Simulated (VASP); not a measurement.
# YMg5 (P321) in VASP: single point with PBEsol

Aim: the single point of YMg5 with PBEsol.

All numbers are computed with VASP 6.6.1; they aren't measurements. Logs are shortened: lines on timing, memory, paths and dates and some standing lists are left out, and cuts for length are marked.

## Step 1: The cell of the first run

It takes space group P321 (No. 150, trigonal). The conventional cell has a = 5.628 Å, b = 5.628 Å, c = 4.903 Å, α = 90.00°, β = 90.00°, γ = 120.00°. Y (site symmetry 32) has 12 Mg at 3.21 to 3.25 Å within 4.2 Å. Mg (site symmetry 2) has 10 Mg at 3.01 to 3.59 Å and 2 Y at 3.21 Å within 4.0 Å. Mg (site symmetry 3) has 9 Mg at 3.01 to 3.25 Å and 3 Y at 3.25 Å within 4.0 Å.

## Step 2: Single point, PBEsol (strained and its atoms moved)

INCAR

```
  PREC = Accurate
  ENCUT = 520
  EDIFF = 1E-6
  ISMEAR = 0
  SIGMA = 0.1
  LREAL = F
  LASPH = T
  NELM = 100
  ALGO = Fast
  ISIF = 2
  LWAVE = F
  LCHARG = T
  GGA = PS
  LELF = T
  LVHAR = T
  NBANDS = 20
```

KPOINTS

```
regular mesh
0
Gamma
  9 9 8
```

POSCAR

```
YMg5
1.0
    5.6278277214      0.0000000000      0.0000000000
   -2.8139138607      4.8738417748      0.0000000000
    0.0000000000      0.0000000000      4.9025981009
Y Mg
1 5
Direct
    0.0000000000      0.0000000000      0.5000000000
    0.0000000000      0.6322049638      0.0000000000
    0.6322049638      0.0000000000      0.0000000000
    0.3677950362      0.3677950362      0.0000000000
    0.6666666667      0.3333333333      0.4943497961
    0.3333333333      0.6666666667      0.5056502039
```

Potentials or basis: VASP PAW PBE potentials, release 64 (Y_sv, Mg).

The run is started by

```bash
$ cat potpaw_PBE.64/Y_sv/POTCAR potpaw_PBE.64/Mg/POTCAR > POTCAR
$ mpirun -np 1 vasp_std > vasp.out
```

OUTCAR:

```text
PREC = Accurate
   ENCUT = 520
   EDIFF = 1E-6
   ISMEAR = 0
   LREAL = F
   LASPH = T
   NELM = 100
   ISIF = 2
   GGA = PS

 ion  position               nearest neighbor table
   1  0.000  0.000  0.500-   2 3.21   4 3.21   2 3.21   4 3.21   3 3.21   3 3.21   6 3.25   5 3.25
                             6 3.25   5 3.25   5 3.25   6 3.25
   2  0.000  0.632  0.000-   6 3.01   5 3.01   6 3.06   5 3.06   3 3.09   3 3.09   4 3.09   4 3.09
                             1 3.21   1 3.21   4 3.59   3 3.59
   3  0.632  0.000  0.000-   5 3.01   6 3.01   5 3.06   6 3.06   2 3.09   4 3.09   4 3.09   2 3.09
                             1 3.21   1 3.21   2 3.59   4 3.59
   4  0.368  0.368  0.000-   6 3.01   5 3.01   6 3.06   5 3.06   3 3.09   3 3.09   2 3.09   2 3.09
                             1 3.21   1 3.21   2 3.59   3 3.59
   5  0.667  0.333  0.494-   3 3.01   2 3.01   4 3.01   3 3.06   2 3.06   4 3.06   1 3.25   1 3.25
                             1 3.25   6 3.25   6 3.25   6 3.25
   6  0.333  0.667  0.506-   2 3.01   3 3.01   4 3.01   2 3.06   3 3.06   4 3.06   1 3.25   1 3.25
                             1 3.25   5 3.25   5 3.25   5 3.25

  LATTYP: Found a hexagonal cell.
 ALAT       =     5.6278277214
 C/A-ratio  =     0.8711350709

  Lattice vectors:

 A1 = (   5.6278277214,   0.0000000000,   0.0000000000)
 A2 = (  -2.8139138607,   4.8738417748,   0.0000000000)
 A3 = (   0.0000000000,   0.0000000000,   4.9025981009)

Analysis of symmetry for initial positions (statically):
=====================================================================
 Subroutine PRICEL returns:
 Original cell was already a primitive cell.

 Routine SETGRP: Setting up the symmetry group for a
 hexagonal supercell.

 Subroutine GETGRP returns: Found  6 space group operations
 (whereof  6 operations were pure point group operations)
 out of a pool of 24 trial point group operations.

The static configuration has the point symmetry D_3 .

Analysis of symmetry for dynamics (positions and initial velocities):
=====================================================================
 Subroutine PRICEL returns:
 Original cell was already a primitive cell.

 Routine SETGRP: Setting up the symmetry group for a
 hexagonal supercell.

 Subroutine GETGRP returns: Found  6 space group operations
 (whereof  6 operations were pure point group operations)
 out of a pool of 24 trial point group operations.

The dynamic configuration has the point symmetry D_3 .

 Subroutine INISYM returns: Found  6 space group operations
 (whereof  6 operations are pure point group operations),
 and found     1 'primitive' translations

----------------------------------------------------------------------------------------

                                     Primitive cell

  volume of cell :     134.4741

  direct lattice vectors                    reciprocal lattice vectors
     5.627827721  0.000000000  0.000000000     0.177688453  0.102588476  0.000000000
    -2.813913861  4.873841775  0.000000000     0.000000000  0.205176952  0.000000000
     0.000000000  0.000000000  4.902598101     0.000000000  0.000000000  0.203973481

  length of vectors
     5.627827721  5.627827721  4.902598101     0.205176952  0.205176952  0.203973481

  position of ions in fractional coordinates (direct lattice)
     0.000000000  0.000000000  0.500000000
     0.000000000  0.632204964  0.000000000
     0.632204964  0.000000000  0.000000000
     0.367795036  0.367795036  0.000000000
     0.666666667  0.333333333  0.494349796
     0.333333333  0.666666667  0.505650204

  ion indices of the primitive-cell ions
   primitive index   ion index
                 1           1
                 2           2
                 3           3
                 4           4
                 5           5
                 6           6

----------------------------------------------------------------------------------------

 KPOINTS: regular mesh

Automatic generation of k-mesh.
 Grid dimensions read from file:
 generate k-points for:    9    9    8

 Generating k-lattice:

  Cartesian coordinates                     Fractional coordinates (reciprocal lattice)
     0.019743161  0.011398720  0.000000000     0.111111111  0.000000000  0.000000000
     0.000000000  0.022797439  0.000000000     0.000000000  0.111111111  0.000000000
     0.000000000  0.000000000  0.025496685     0.000000000  0.000000000  0.125000000

  Length of vectors
     0.022797439  0.022797439  0.025496685

  Shift w.r.t. Gamma in fractional coordinates (k-lattice)
     0.000000000  0.000000000  0.000000000

 Subroutine IBZKPT returns following result:
 ===========================================

 Found     81 irreducible k-points:

 Following reciprocal coordinates:
            Coordinates               Weight
  0.000000  0.000000  0.000000      1.000000
  0.111111  0.000000  0.000000      6.000000
  0.222222  0.000000  0.000000      6.000000
  0.333333  0.000000  0.000000      6.000000
  0.444444  0.000000  0.000000      6.000000
  0.111111  0.111111  0.000000      6.000000
[... 16 lines left out ...]
  0.222222  0.111111  0.125000     12.000000
 -0.111111  0.333333  0.125000     12.000000
 [... further k-points ...]
   k-points           NKPTS =     81   k-points in BZ     NKDIM =     81   number of bands    NBANDS=     20
   number of dos      NEDOS =    301   number of ions     NIONS =      6
   total plane-waves  NPLWV =  63504
   dimension x,y,z NGX =    42 NGY =   42 NGZ =   36
   dimension x,y,z NGXF=    84 NGYF=   84 NGZF=   72
   ions per type =               1   5
   NGX,Y,Z   is equivalent  to a cutoff of  12.41, 12.41, 12.21 a.u.
   NGXF,Y,Z  is equivalent  to a cutoff of  24.81, 24.81, 24.42 a.u.
 SYSTEM =  unknown system
   PREC   = accura    normal or accurate (medium, high low for compatibility)
   ISTART =      0    job   : 0-new  1-cont  2-samecut
   ICHARG =      2    charge: 1-file 2-atom 10-const
   ISPIN  =      1    spin polarized calculation?
   LNONCOLLINEAR =      F non collinear calculations
   LSORBIT =      F    spin-orbit coupling
   LASPH  =      T    aspherical Exc in radial PAW
   ENCUT  =  520.0 eV  38.22 Ry    6.18 a.u.  10.46 10.46  9.12*2*pi/ulx,y,z
   NELM   =    100;   NELMIN=  2; NELMDL= -5     # of ELM steps
   EDIFF  = 0.1E-05   stopping-criterion for ELM
   LREAL  =      F    real-space projection
   EDIFFG = 0.1E-04   stopping-criterion for IOM
   NSW    =      0    number of steps for IOM
   IBRION =     -1    ionic relax: 0-MD 1-quasi-New 2-CG
   NFREE  =      0    steps in history (QN), initial steepest desc. (CG)
   ISIF   =      2    stress and relaxation
   ISYM   =      2    0-nonsym 1-usesym 2-fastsym
   POTIM  = 0.5000    time-step for ionic-motion
   TEBEG  =    0.0;   TEEND  =   0.0 temperature during run
   PSTRESS=    0.0 pullay stress
   NELECT =      21.0000    total number of electrons
   NUPDOWN=      -1.0000    fix difference up-down
   EMIN   =  10.00;   EMAX   =-10.00  energy-range for DOS
   EFERMI =   0.00;   METHOD = LEGACY
   ISMEAR =     0;   SIGMA  =   0.10  broadening in eV -4-tet -1-fermi 0-gaus
   EFERMI_NEDOS =   21; number of points for ismear=-14 and -15
   IALGO  =     68    algorithm
   IMIX   =      4    mixing-type and parameters
     AMIX     =   0.40;   BMIX     =  1.00
     AMIX_MAG =   1.60;   BMIX_MAG =  1.00
  volume/ion in A,a.u.               =      22.41       151.25
  Fermi-wavevector in a.u.,A,eV,Ry     =   0.881594  1.665970 10.574547  0.777207
  Thomas-Fermi vector in A             =   2.002111
   LORBIT       =      0    0 simple, 1 ext, 2 COOP (PROOUT), +10 PAW based schemes
   GGA     = PS    functional components
   LHFCALC =     F    Hartree Fock is set to
   AEXX    =    0.0000 exact exchange contribution
   IVDW    =     0    specifies the selected vdW correction
   LEPSILON=     F    determine dielectric tensor
   LRPA    =     F    only Hartree local field effects (RPA)
 non-spin polarized calculation
 RMM-DIIS sequential band-by-band and
 Gauss-broadening in eV      SIGMA  =   0.10
  energy-cutoff  :      520.00
  volume of cell :      134.47
 maximum number of plane-waves:      3654
 NGX is ok and might be reduce to    42
   NGX = 21   NGY = 21   NGZ = 19

 number of electron      21.0000000 magnetization

 Free energy of the ion-electron system (eV)
  ---------------------------------------------------
  ext. energy  EPLUGINS =         0.00000000
  ---------------------------------------------------
  free energy    TOTEN  =       -15.45783819 eV

  energy without entropy =      -15.44699705  energy(sigma->0) =      -15.45241762

 E-fermi :   3.0798     XC(G=0):  -9.0669

 val. band max:        3.0700885989   @ k =   0.0000   0.0000   0.0000
 cond. band min:       3.1257964713   @ k =   0.2222   0.2222   0.0000
 fundamental gap:      0.0557078724
 Fermi energy:         3.0798077336

 k-point     1 :       0.0000    0.0000    0.0000
  band No.  band energies     occupation
      1     -39.7056      2.00000
      2     -19.7716      2.00000
      3     -19.7716      2.00000
      4     -19.7177      2.00000
      5      -3.7333      2.00000
      6       1.3530      2.00000
[... 12 lines left out ...]
     19       7.4442      0.00000
     20       7.4442      0.00000

 k-point     2 :       0.1111    0.0000    0.0000
  band No.  band energies     occupation
      1     -39.7056      2.00000
      2     -19.7722      2.00000
      3     -19.7718      2.00000
      4     -19.7176      2.00000
      5      -3.6490      2.00000
      6       0.7082      2.00000
[... 12 lines left out ...]
     19       7.5960      0.00000
     20       8.2816      0.00000
[... 465 lines left out ...]
      3     -19.7722      2.00000
      4     -19.7194      2.00000
      5      -3.0535      2.00000
      6      -0.4746      2.00000
[... 12 lines left out ...]
     19       7.6709      0.00000
     20       8.1799      0.00000

 k-point    24 :      -0.1111    0.3333    0.1250
  band No.  band energies     occupation
      1     -39.7055      2.00000
      2     -19.7741      2.00000
      3     -19.7722      2.00000
      4     -19.7194      2.00000
      5      -3.0536      2.00000
      6      -0.4730      2.00000
[... 12 lines left out ...]
     19       7.6756      0.00000
     20       8.0797      0.00000

 [... further k-points ...]
[... 5 lines left out ...]
  --------------------------------------------------------------------------------------
  -------------------------------------------------------------------------------------
  Total        1.9699300      1.9699300      4.0633517      0.0000000     -0.0000000      0.0000000
  in kB       23.4705287     23.4705287     48.4123858      0.0000000     -0.0000000      0.0000000
  external PRESSURE =      31.7844811 kB  Pullay stress =       0.0000000 kB

 VOLUME and BASIS-vectors are now :
 -----------------------------------------------------------------------------
  energy-cutoff  :      520.00
  volume of cell :      134.47
      direct lattice vectors                 reciprocal lattice vectors
     5.627827721  0.000000000  0.000000000     0.177688453  0.102588476  0.000000000
    -2.813913861  4.873841775  0.000000000     0.000000000  0.205176952  0.000000000
     0.000000000  0.000000000  4.902598101     0.000000000  0.000000000  0.203973481

 POSITION                                       TOTAL-FORCE (eV/Angst)
 -----------------------------------------------------------------------------------
      0.00000      0.00000      2.45130        -0.000000     -0.000000      0.000000
     -1.77897      3.08127      0.00000         0.025698     -0.044510      0.000000
      3.55794      0.00000      0.00000        -0.051395     -0.000000      0.000000
      1.03494      1.79257      0.00000         0.025698      0.044510      0.000000
      2.81391      1.62461      2.42360         0.000000     -0.000000      0.119932
     -0.00000      3.24923      2.47900        -0.000000     -0.000000     -0.119932
 -----------------------------------------------------------------------------------
    total drift:                               -0.000000     -0.000000      0.000000

  FREE ENERGIE OF THE ION-ELECTRON SYSTEM (eV)
  ---------------------------------------------------
  free  energy   TOTEN  =       -15.4578381860 eV

  energy  without entropy=      -15.4469970488  energy(sigma->0) =      -15.45241762
```

Wall time 2.1 min (1 thread of Intel Xeon 6975P-C (Granite Rapids), shared host); peak memory 0.41 GiB.

What came out:

```yaml
Free_energy: -15.4578 eV
Pressure: 3.2 GPa
Largest_force: 0.120 eV/Å
```

Forces in eV/Å, atoms in the order of the input:
```
Y    0.000  0.000  0.000
Mg   0.026 -0.045  0.000
Mg  -0.051  0.000  0.000
Mg   0.026  0.045  0.000
Mg   0.000  0.000  0.120
Mg   0.000  0.000 -0.120
```

Stress tensor (GPa, compression positive):
```
2.35 0.00 0.00
0.00 2.35 0.00
0.00 0.00 4.84
```

Caveat: the cell differs from its parent crystal (strained and its atoms moved); the PAW data sets were made with another functional, which shifts forces and pressure a little.
